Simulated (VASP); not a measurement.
# CSO (R3m) in VASP: single point with PBEsol

Aim: the single point of CSO with PBEsol.

Everything below comes from runs of VASP 6.6.1. Logs are shortened: lines on timing, memory, paths and dates and some standing lists are left out, and cuts for length are marked.

**1. The cell of the first run**

The structure is trigonal, space group R3m (No. 160). The conventional cell has a = 6.530 Å, b = 6.530 Å, c = 5.996 Å, α = 90.00°, β = 90.00°, γ = 120.00°. C (site symmetry 3m) has 1 O at 1.17 Å and 1 S at 1.56 Å within 1.6 Å. Within 2.1 Å of S (site symmetry 3m) lie 1 C at 1.56 Å. O (site symmetry 3m) has 1 C at 1.17 Å within 1.6 Å.

**2. Single point, PBEsol**

File INCAR:

```
  PREC = Accurate
  ENCUT = 600
  EDIFF = 1E-6
  ISMEAR = 0
  SIGMA = 0.01
  LREAL = F
  LASPH = T
  NELM = 120
  ALGO = Normal
  ISIF = 2
  LWAVE = F
  LCHARG = F
  GGA = PS
  NBANDS = 15
  GGA_COMPAT = F
```

File KPOINTS:

```
Automatic mesh
0
Gamma
  5 5 5
```

File POSCAR:

```
CSO
1.0
    3.2651305164      1.8851239826      1.9988319543
   -3.2651305164      1.8851239826      1.9988319543
    0.0000000000     -3.7702479652      1.9988319543
C S O
1 1 1
Direct
    0.7987999391      0.7987999391      0.7987999391
    0.5381279501      0.5381279501      0.5381279501
    0.9932721108      0.9932721108      0.9932721108
```

Potentials or basis: VASP PAW PBE potentials, release 64 (C, S, O).

The run is started by

```bash
$ cat potpaw_PBE.64/C/POTCAR potpaw_PBE.64/S/POTCAR potpaw_PBE.64/O/POTCAR > POTCAR
$ mpirun -np 1 vasp_std > vasp.out
```

OUTCAR:

```text
PREC = Accurate
   ENCUT = 600
   EDIFF = 1E-6
   ISMEAR = 0
   LREAL = F
   LASPH = T
   NELM = 120
   ISIF = 2
   GGA = PS

 ion  position               nearest neighbor table
   1  0.799  0.799  0.799-   3 1.17   2 1.56
   2  0.538  0.538  0.538-   1 1.56
   3  0.993  0.993  0.993-   1 1.17

  LATTYP: Found a trigonal (rhomboedric) cell.
 ALAT       =     4.2673292468
 COS(alpha) =    -0.1708972420

  Lattice vectors:

 A1 = (   3.2651305164,   1.8851239826,   1.9988319543)
 A2 = (  -3.2651305164,   1.8851239826,   1.9988319543)
 A3 = (   0.0000000000,  -3.7702479652,   1.9988319543)

Analysis of symmetry for initial positions (statically):
=====================================================================
 Subroutine PRICEL returns:
 Original cell was already a primitive cell.

 Routine SETGRP: Setting up the symmetry group for a
 trigonal (rhombohedral) supercell.

 Subroutine GETGRP returns: Found  6 space group operations
 (whereof  6 operations were pure point group operations)
 out of a pool of 12 trial point group operations.

The static configuration has the point symmetry C_3v.

Analysis of symmetry for dynamics (positions and initial velocities):
=====================================================================
 Subroutine PRICEL returns:
 Original cell was already a primitive cell.

 Routine SETGRP: Setting up the symmetry group for a
 trigonal (rhombohedral) supercell.

 Subroutine GETGRP returns: Found  6 space group operations
 (whereof  6 operations were pure point group operations)
 out of a pool of 12 trial point group operations.

The dynamic configuration has the point symmetry C_3v.

 Subroutine INISYM returns: Found  6 space group operations
 (whereof  6 operations are pure point group operations),
 and found     1 'primitive' translations

----------------------------------------------------------------------------------------

                                     Primitive cell

  volume of cell :      73.8190

  direct lattice vectors                    reciprocal lattice vectors
     3.265130516  1.885123983  1.998831954     0.153133235  0.088411515  0.166764061
    -3.265130516  1.885123983  1.998831954    -0.153133235  0.088411515  0.166764061
     0.000000000 -3.770247965  1.998831954     0.000000000 -0.176823029  0.166764061

  length of vectors
     4.267329247  4.267329247  4.267329247     0.243056857  0.243056857  0.243056857

  position of ions in fractional coordinates (direct lattice)
     0.798799939  0.798799939  0.798799939
     0.538127950  0.538127950  0.538127950
     0.993272111  0.993272111  0.993272111

  ion indices of the primitive-cell ions
   primitive index   ion index
                 1           1
                 2           2
                 3           3

----------------------------------------------------------------------------------------

 KPOINTS: Automatic mesh

Automatic generation of k-mesh.
 Grid dimensions read from file:
 generate k-points for:    5    5    5

 Generating k-lattice:

  Cartesian coordinates                     Fractional coordinates (reciprocal lattice)
     0.030626647  0.017682303  0.033352812     0.200000000  0.000000000 -0.000000000
    -0.030626647  0.017682303  0.033352812     0.000000000  0.200000000 -0.000000000
     0.000000000 -0.035364606  0.033352812    -0.000000000 -0.000000000  0.200000000

  Length of vectors
     0.048611371  0.048611371  0.048611371

  Shift w.r.t. Gamma in fractional coordinates (k-lattice)
     0.000000000  0.000000000  0.000000000

 Subroutine IBZKPT returns following result:
 ===========================================

 Found     19 irreducible k-points:

 Following reciprocal coordinates:
            Coordinates               Weight
  0.000000  0.000000  0.000000      1.000000
  0.200000  0.000000  0.000000      6.000000
  0.400000  0.000000  0.000000      6.000000
  0.200000  0.200000  0.000000      6.000000
  0.400000  0.200000  0.000000     12.000000
 -0.400000  0.200000 -0.000000     12.000000
[... 11 lines left out ...]
  0.400000  0.400000  0.400000      2.000000
 -0.400000  0.400000  0.400000      6.000000
   k-points           NKPTS =     19   k-points in BZ     NKDIM =     19   number of bands    NBANDS=     15
   number of dos      NEDOS =    301   number of ions     NIONS =      3
   total plane-waves  NPLWV =  46656
   dimension x,y,z NGX =    36 NGY =   36 NGZ =   36
   dimension x,y,z NGXF=    72 NGYF=   72 NGZF=   72
   ions per type =               1   1   1
   NGX,Y,Z   is equivalent  to a cutoff of  14.02, 14.02, 14.02 a.u.
   NGXF,Y,Z  is equivalent  to a cutoff of  28.05, 28.05, 28.05 a.u.
 SYSTEM =  unknown system
   PREC   = accura    normal or accurate (medium, high low for compatibility)
   ISTART =      0    job   : 0-new  1-cont  2-samecut
   ICHARG =      2    charge: 1-file 2-atom 10-const
   ISPIN  =      1    spin polarized calculation?
   LNONCOLLINEAR =      F non collinear calculations
   LSORBIT =      F    spin-orbit coupling
   LASPH  =      T    aspherical Exc in radial PAW
   ENCUT  =  600.0 eV  44.10 Ry    6.64 a.u.   8.52  8.52  8.52*2*pi/ulx,y,z
   NELM   =    120;   NELMIN=  2; NELMDL= -5     # of ELM steps
   EDIFF  = 0.1E-05   stopping-criterion for ELM
   LREAL  =      F    real-space projection
   EDIFFG = 0.1E-04   stopping-criterion for IOM
   NSW    =      0    number of steps for IOM
   IBRION =     -1    ionic relax: 0-MD 1-quasi-New 2-CG
   NFREE  =      0    steps in history (QN), initial steepest desc. (CG)
   ISIF   =      2    stress and relaxation
   ISYM   =      2    0-nonsym 1-usesym 2-fastsym
   POTIM  = 0.5000    time-step for ionic-motion
   TEBEG  =    0.0;   TEEND  =   0.0 temperature during run
   PSTRESS=    0.0 pullay stress
   NELECT =      16.0000    total number of electrons
   NUPDOWN=      -1.0000    fix difference up-down
   EMIN   =  10.00;   EMAX   =-10.00  energy-range for DOS
   EFERMI =   0.00;   METHOD = LEGACY
   ISMEAR =     0;   SIGMA  =   0.01  broadening in eV -4-tet -1-fermi 0-gaus
   EFERMI_NEDOS =   21; number of points for ismear=-14 and -15
   IALGO  =     38    algorithm
   IMIX   =      4    mixing-type and parameters
     AMIX     =   0.40;   BMIX     =  1.00
     AMIX_MAG =   1.60;   BMIX_MAG =  1.00
  volume/ion in A,a.u.               =      24.61       166.05
  Fermi-wavevector in a.u.,A,eV,Ry     =   0.983389  1.858336 13.157576  0.967055
  Thomas-Fermi vector in A             =   2.114544
   LORBIT       =      0    0 simple, 1 ext, 2 COOP (PROOUT), +10 PAW based schemes
   GGA     = PS    functional components
   LHFCALC =     F    Hartree Fock is set to
   AEXX    =    0.0000 exact exchange contribution
   IVDW    =     0    specifies the selected vdW correction
   LEPSILON=     F    determine dielectric tensor
   LRPA    =     F    only Hartree local field effects (RPA)
 non-spin polarized calculation
 Gauss-broadening in eV      SIGMA  =   0.01
  energy-cutoff  :      600.00
  volume of cell :       73.82
 maximum number of plane-waves:      2479
 NGX is ok and might be reduce to    36
   NGX = 17   NGY = 17   NGZ = 17

 number of electron      16.0000001 magnetization

 Free energy of the ion-electron system (eV)
  ---------------------------------------------------
  ext. energy  EPLUGINS =         0.00000000
  ---------------------------------------------------
  free energy    TOTEN  =       -20.59354500 eV

  energy without entropy =      -20.59354500  energy(sigma->0) =      -20.59354500

 E-fermi :  -2.4072     XC(G=0):  -6.9322

 val. band max:       -2.5006898127   @ k =   0.4000   0.0000   0.0000
 cond. band min:       2.4258860841   @ k =  -0.2000   0.2000   0.0000
 fundamental gap:      4.9265758968
 Fermi energy:        -2.4071740314

 k-point     1 :       0.0000    0.0000    0.0000
  band No.  band energies     occupation
      1     -23.8415      2.00000
      2     -15.7711      2.00000
      3      -8.9226      2.00000
      4      -6.7567      2.00000
      5      -6.7567      2.00000
      6      -6.5257      2.00000
      7      -2.6247      2.00000
      8      -2.6247      2.00000
      9       2.4330      0.00000
     10       2.4330      0.00000
     11       3.1091      0.00000
     12       6.1219      0.00000
     13       9.2370      0.00000
     14       9.2370      0.00000
     15      10.7376      0.00000

 k-point     2 :       0.2000    0.0000    0.0000
  band No.  band energies     occupation
      1     -23.8385      2.00000
      2     -15.7675      2.00000
      3      -8.8006      2.00000
      4      -6.8966      2.00000
      5      -6.7613      2.00000
      6      -6.6628      2.00000
      7      -2.7505      2.00000
      8      -2.5780      2.00000
      9       2.4838      0.00000
     10       2.5909      0.00000
     11       3.7685      0.00000
     12       6.0990      0.00000
     13       8.5362      0.00000
     14       8.9826      0.00000
     15      10.3451      0.00000

 k-point     3 :       0.4000    0.0000    0.0000
  band No.  band energies     occupation
      1     -23.8335      2.00000
      2     -15.7615      2.00000
      3      -8.5377      2.00000
      4      -7.2429      2.00000
      5      -6.8185      2.00000
      6      -6.7687      2.00000
      7      -2.9347      2.00000
      8      -2.5007      2.00000
      9       2.5665      0.00000
     10       2.9628      0.00000
     11       5.0972      0.00000
     12       6.0668      0.00000
     13       7.4832      0.00000
     14       7.8138      0.00000
     15      10.4658      0.00000
[... 253 lines left out ...]
 k-point    18 :       0.4000    0.4000    0.4000
  band No.  band energies     occupation
      1     -23.8219      2.00000
      2     -15.6783      2.00000
      3      -8.8126      2.00000
      4      -7.1012      2.00000
      5      -7.1012      2.00000
      6      -6.7486      2.00000
      7      -2.8675      2.00000
      8      -2.8675      2.00000
      9       2.9187      0.00000
     10       2.9187      0.00000
     11       4.7124      0.00000
     12       7.2337      0.00000
     13       7.2337      0.00000
     14       9.2135      0.00000
     15      10.5931      0.00000

 k-point    19 :      -0.4000    0.4000    0.4000
  band No.  band energies     occupation
      1     -23.8218      2.00000
      2     -15.6896      2.00000
      3      -8.6012      2.00000
      4      -7.0979      2.00000
      5      -7.0643      2.00000
      6      -7.0028      2.00000
      7      -2.9973      2.00000
      8      -2.9310      2.00000
      9       3.1140      0.00000
     10       3.1817      0.00000
     11       5.1321      0.00000
     12       6.8714      0.00000
     13       7.2410      0.00000
     14       8.7986      0.00000
     15       9.8875      0.00000

------------------------ aborting loop because EDIFF is reached ----------------------------------------

  FORCE on cell =-STRESS in cart. coord.  units (eV):
  Direction    XX          YY          ZZ          XY          YZ          ZX
  --------------------------------------------------------------------------------------
  -------------------------------------------------------------------------------------
  Total       -0.0650550     -0.0650550      0.3419793      0.0000000      0.0000000      0.0000000
  in kB       -1.4119637     -1.4119637      7.4223674      0.0000000      0.0000000      0.0000000
  external PRESSURE =       1.5328133 kB  Pullay stress =       0.0000000 kB

 VOLUME and BASIS-vectors are now :
 -----------------------------------------------------------------------------
  energy-cutoff  :      600.00
  volume of cell :       73.82
      direct lattice vectors                 reciprocal lattice vectors
     3.265130516  1.885123983  1.998831954     0.153133235  0.088411515  0.166764061
    -3.265130516  1.885123983  1.998831954    -0.153133235  0.088411515  0.166764061
     0.000000000 -3.770247965  1.998831954     0.000000000 -0.176823029  0.166764061

 POSITION                                       TOTAL-FORCE (eV/Angst)
 -----------------------------------------------------------------------------------
      0.00000      0.00000      4.79000         0.000000     -0.000000     -1.008575
      0.00000      0.00000      3.22688         0.000000     -0.000000      0.268265
      0.00000      0.00000      5.95615         0.000000      0.000000      0.740310
 -----------------------------------------------------------------------------------
    total drift:                                0.000000     -0.000000     -0.000151

  FREE ENERGIE OF THE ION-ELECTRON SYSTEM (eV)
  ---------------------------------------------------
  free  energy   TOTEN  =       -20.5935450003 eV

  energy  without entropy=      -20.5935450003  energy(sigma->0) =      -20.59354500
```

It took 40 s on 1 thread of Intel Xeon 8481C, shared host; peak memory 0.21 GiB.

What came out:

| Item | Value |
| --- | --- |
| Free energy | -20.5935 eV |
| Pressure | 0.2 GPa |
| Largest force | 1.009 eV/Å |
| Band gap on the k mesh | 4.93 eV (least direct gap 5.06 eV) |

Forces on the atoms (eV/Å):
```
C    0.000  0.000 -1.009
S    0.000  0.000  0.268
O    0.000  0.000  0.740
```

Caveat: this functional lacks dispersion, which holds the molecules together, so the pressure and a relaxed volume are unreliable; the PAW data sets were made with another functional, which shifts forces and pressure a little.
